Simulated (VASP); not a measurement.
# CmAs: a set of VASP runs

Aim: see what CmAs gives as the level of theory, the job and the settings change. The steps: reference run, self-consistent run (LDA, through ASE), changed input and full relaxation (PBE + rVV10 + U, through ASE). Left out of this account: 3 further runs (bands with LAK and optics: it ended without a result to show; vcrelax: its energy ran away). The start is a cell from a database of measured crystal structures.

Main program and level: VASP 6.6.1; PBE, spin-polarised from a ferromagnetic start (one magnetic atom a cell); plane waves and PAW (Cm, As), in the first sound run; inputs show where later runs differ.

This is a report of a sequence of runs, with most program output left out.

### 1. Set-up

Symmetry: Fm-3m, No. 225, cubic system. The conventional cell has a = 5.901 Å, b = 5.901 Å, c = 5.901 Å, α = 90.00°, β = 90.00°, γ = 90.00°. Cm has 6 As at 2.95 Å nearest. Nearest to As lie 6 Cm at 2.95 Å. Farther neighbours are not listed.

### 2. Reference run

A single point gives energy, forces and stress at these settings. PBE, the usual starting point, adds the gradient of the density.

Input file INCAR:

```
SYSTEM = CmAs
PREC = Accurate
ENCUT = 400
EDIFF = 1E-06
NELM = 100
ISMEAR = -1
SIGMA = 0.05
LREAL = .FALSE.
ALGO = Normal
GGA = PE
ISPIN = 2
MAGMOM = 7 0
LMAXMIX = 6
LORBIT = 11
LWAVE = .FALSE.
LCHARG = .FALSE.
ISIF = 2
```

Input file POSCAR:

```
CmAs
1.0
    0.0000000000      2.9505000000      2.9505000000
    2.9505000000      0.0000000000      2.9505000000
    2.9505000000      2.9505000000      0.0000000000
Cm As
1 1
Direct
    0.5000000000      0.5000000000      0.5000000000
    0.0000000000      0.0000000000      0.0000000000
```

Input file KPOINTS:

```
Automatic mesh
0
Gamma
8 8 8
0 0 0
```

The projector-augmented-wave data sets are Cm and As (PBE family, release 64).

The run is started by

```
> mpirun -np 1 vasp_std
```

Wall time 85 s (1 MPI rank of AMD EPYC 7R43, shared host); peak memory 0.17 GiB.

The cell holds one magnetic atom, so no antiferromagnetic order fits into it. The k-mesh is coarse for a metal. Without U or exact exchange the f electrons of Cm come out too delocalised, which can shrink the cell and pin f bands at the Fermi level. LASPH is off, so gradient terms of the non-spherical density inside the spheres are left out; for open d or f shells this can shift gaps and moments.

This step gave:

- SCF cycles: 22
- electrons: 23
- bands: 19
- irreducible k-points: 29
- symmetry operations: 48
- free energy (TOTEN): -25.07 eV
- energy at zero smearing: -25.07 eV
- Fermi energy: 7.517 eV
- pressure: 0.4854 GPa
- moment of the cell, from the last line of the log: 6.970 μB
- metallic: yes

Spin moment in the PAW sphere by atom:

```
atom  spin moment in the PAW sphere (μB)
 Cm1                                6.74
 As2                               -0.09
```

The pressure is 0.49 GPa and the largest force 0.000 eV/Å.

### 3. Self-consistent run (LDA, through ASE), changed input

This step: LDA, spin-polarised from a ferromagnetic start (one magnetic atom a cell); plane waves and PAW (Cm, As) (VASP 6.6.1).

A single point gives energy, forces and stress at these settings. LDA, the lowest rung, knows the local density alone. Some settings are moved from the usual, to see what they do.

Input file run.py:

```python
import numpy as np
from ase.calculators.vasp import Vasp
from ase import Atoms
from ase.dft.bandgap import bandgap

atoms = Atoms(['Cm', 'As'],
              cell=[[0.0, 2.9505, 2.9505], [2.9505, 0.0, 2.9505], [2.9505, 2.9505, 0.0]],
              scaled_positions=[[0.5, 0.5, 0.5], [0.0, 0.0, 0.0]],
              pbc=True)

calc = Vasp(
    xc='lda',
    pp='LDA',
    prec='Accurate',
    encut=350,
    ediff=1e-06,
    nelm=100,
    ismear=0,
    sigma=0.1,
    lreal=False,
    algo='Normal',
    ispin=2,
    lmaxmix=6,
    lorbit=11,
    lwave=False,
    lcharg=False,
    isif=2,
    pp_version='64',
    setups={'Cm': '', 'As': ''},
    kpts=(7, 7, 7),
    gamma=True,
    txt='vasp.out',
    magmom=[7.0, 0.0],
)
atoms.calc = calc

print("energy (eV):", round(atoms.get_potential_energy(), 6))
print("Fermi level (eV):", round(calc.get_fermi_level(), 4))
print("forces (eV/A):")
print(np.round(atoms.get_forces(), 4))
print("stress (GPa, Voigt, tension positive):", np.round(atoms.get_stress() * 160.21766, 3))
print("magnetic moment (muB):", round(atoms.get_magnetic_moment(), 3))
gap, p1, p2 = bandgap(calc, direct=False)
print("gap on the mesh (eV):", round(gap, 4))
```

Potentials, in the order of the species: Cm and As (LDA family, release 64).

The run is started by

```
> export ASE_VASP_COMMAND="mpirun -np 1 vasp_std"
> python run.py
```

It took 87 s on 1 MPI rank; peak memory 0.14 GiB.

At this level the cell is under a tension of 5.5 GPa, so at these settings it is away from equilibrium.

Numbers from this step:

| Quantity | Value |
| --- | --- |
| SCF cycles | 30 |
| irreducible k-points | 20 |
| free energy (TOTEN) | -25.97 eV |
| energy at zero smearing | -25.97 eV |
| Fermi energy | 7.323 eV |
| pressure | -5.541 GPa |
| moment of the cell, from the last line of the log | 6.948 μB |

Spin moment in the PAW sphere by atom:

```
atom  spin moment in the PAW sphere (μB)
 Cm1                                6.63
 As2                               -0.06
```

The pressure is -5.54 GPa and the largest force 0.000 eV/Å, so the cell is not at a minimum at these settings.

### 4. Full relaxation (PBE + rVV10 + U, through ASE)

This step: PBE with rVV10, DFT+U (Cm f 4 eV), spin-polarised from a ferromagnetic start (one magnetic atom a cell); plane waves and PAW (Cm, As) (VASP 6.6.1).

Properties are meant for the cell that this level of theory prefers, so cell and atoms are relaxed first (ISIF = 3) until forces and stress are small; EDIFFG sets the threshold. LUSE_VDW switches on a nonlocal correlation term for dispersion. A Hubbard U penalises fractional filling of the localised shell, which semilocal functionals favour.

Input file run.py:

```python
import numpy as np
from ase.calculators.vasp import Vasp
from ase.io import read

atoms = read('CmAs.cif')

calc = Vasp(
    xc='pbe',
    pp='PBE',
    prec='Accurate',
    encut=400,
    ediff=1e-06,
    nelm=100,
    ismear=0,
    sigma=0.05,
    lreal=False,
    algo='Normal',
    luse_vdw=True,
    bparam=10.0,
    cparam=0.0093,
    ispin=2,
    ldau=True,
    ldautype=2,
    ldaul=[3, -1],
    ldauu=[4.0, 0.0],
    ldauj=[0.0, 0.0],
    ldauprint=1,
    lasph=True,
    lmaxmix=6,
    lorbit=11,
    lwave=False,
    lcharg=False,
    ibrion=2,
    nsw=60,
    isif=3,
    ediffg=-0.01,
    pp_version='64',
    setups={'Cm': '', 'As': ''},
    kpts=(7, 7, 7),
    gamma=True,
    txt='vasp.out',
    custom={'IVDW_NL': '2'},
    magmom=[7.0, 0.0],
)
atoms.calc = calc

print("energy (eV):", round(atoms.get_potential_energy(), 6))
print("Fermi level (eV):", round(calc.get_fermi_level(), 4))
print("forces (eV/A):")
print(np.round(atoms.get_forces(), 4))
print("stress (GPa, Voigt, tension positive):", np.round(atoms.get_stress() * 160.21766, 3))
print("magnetic moment (muB):", round(atoms.get_magnetic_moment(), 3))
print("cell (A, degrees):", np.round(atoms.cell.cellpar(), 4))
print("volume (A^3):", round(atoms.get_volume(), 4))
print("positions:")
print(np.round(atoms.get_scaled_positions(), 5))
```

Input file CmAs.cif:

```cif
data_CmAs
_cell_length_a 4.17263712
_cell_length_b 4.17263712
_cell_length_c 4.17263712
_cell_angle_alpha 60.00000000
_cell_angle_beta 60.00000000
_cell_angle_gamma 60.00000000
_space_group_name_H-M_alt 'P1'
_space_group_name_Hall 'P 1'
_space_group_IT_number 1
loop_
_space_group_symop_operation_xyz
'x,y,z'
loop_
_atom_site_label
_atom_site_type_symbol
_atom_site_symmetry_multiplicity
_atom_site_Wyckoff_symbol
_atom_site_fract_x
_atom_site_fract_y
_atom_site_fract_z
_atom_site_occupancy
Cm1 Cm 1 a 0.5000000000 0.5000000000 0.5000000000 1
As1 As 1 a 0.0000000000 0.0000000000 0.0000000000 1
```

PAW data sets: Cm and As (PBE family, release 64).

The job ended after 3.9 min (1 MPI rank; peak memory 0.27 GiB).

The run keeps the 48 symmetry operations of its start, so it cannot find a distortion of lower symmetry.

Relaxation path:

```
step  energy less that of the first step (eV)  largest force (eV/Å)  pressure (GPa)  volume (Å³)
   1                                   0.0000                0.0000            1.34        51.37
   2                                  -0.0020                0.0000           -0.91        52.98
   3                                  -0.0039                0.0000            0.00        52.31
```

```
conventional cell, symmetrised  before  after  change
                         a (Å)   5.901  5.937  +0.6 %
                         b (Å)   5.901  5.937  +0.6 %
                         c (Å)   5.901  5.937  +0.6 %
              volume (Å³/atom)   25.69  26.16  +1.8 %
```

Final coordinates:

```xyz
2
Lattice="4.1980 0.0000 0.0000 2.0990 3.6356 0.0000 2.0990 1.2119 3.4277" Properties=species:S:1:pos:R:3 pbc="T T T"
Cm    4.1980    2.4237    1.7138
As    0.0000    0.0000    0.0000
```

Numbers from this step:

```yaml
free_energy_toten: -23.85 eV
energy_at_zero_smearing: -23.85 eV
fermi_energy: 7.143 eV
pressure: -0.003494 GPa
moment_of_the_cell_from_the_last_line_of_the_log: 6.983 μB
scf_cycles_over_all_ionic_steps: 43
```

Spin moment in the PAW sphere by atom:

```
atom  spin moment in the PAW sphere (μB)
 Cm1                                6.89
 As2                               -0.12
```

It ends with forces that vanish by symmetry and a pressure of 0.00 GPa.

### 5. What came out

```json
{
  "pressure (PBE, 8×8×8 mesh, ferromagnetic start)": "0.485 GPa",
  "moment of the cell (PBE, 8×8×8 mesh, ferromagnetic start)": "6.97 μB",
  "largest site moment (PBE, 8×8×8 mesh, ferromagnetic start)": "6.74 μB on Cm1",
  "relaxed volume (PBE + rVV10 + U, 7×7×7 mesh, ferromagnetic start)": "26.16 Å³/atom",
  "relaxed conventional cell a, b, c (PBE + rVV10 + U, 7×7×7 mesh, ferromagnetic start)": "5.937, 5.937, 5.937 Å",
  "space group after relaxing, within 0.02 Å (held by the run) (PBE + rVV10 + U, 7×7×7 mesh, ferromagnetic start)": "Fm-3m (No. 225)"
}
```

Total energies from different functionals or data sets have different zeros and can't be compared. Reference run: Of the spin moment in the PAW sphere by atom, the largest in size is 6.74 μB, on Cm1. Self-consistent run (LDA, through ASE), changed input: Of the spin moment in the PAW sphere by atom, the largest in size is 6.63 μB, on Cm1. Full relaxation (PBE + rVV10 + U, through ASE): The cell grew by 1.8 % in volume. Full relaxation (PBE + rVV10 + U, through ASE): Of the spin moment in the PAW sphere by atom, the largest in size is 6.89 μB, on Cm1. Spin-orbit coupling is left out, and with elements this heavy it would split and shift bands near the Fermi level. The k-sampling is coarse for a metal, so the Fermi level, moments, pressures and the shape of the cell carry errors. Only the typed magnetic starts were tried, so the magnetic ground state may differ and with it the other results. No search among competing phases was made, and a listed structure need not be the one stable at ambient conditions. All values are for a static lattice at zero temperature.

[Lines on the potential files, build, host, timing and source positions are cut from VASP's logs without a mark.]

[Logs are printed without paths, hosts, clocks, repeated set-up lines and the standing remarks that a program may print on its own settings, such as how far it seeks lower states.]

[Hosts, paths, dates, database ids (printed as entryN), source tags and the programs' standing remarks are cut or masked in the printed files.]

[A measured line is paired with the nearest computed mode of its activity, which favours agreement.]

[In band tables of VASP the shares of atoms and orbitals are scaled to a sum of 1 inside the atoms' spheres.]
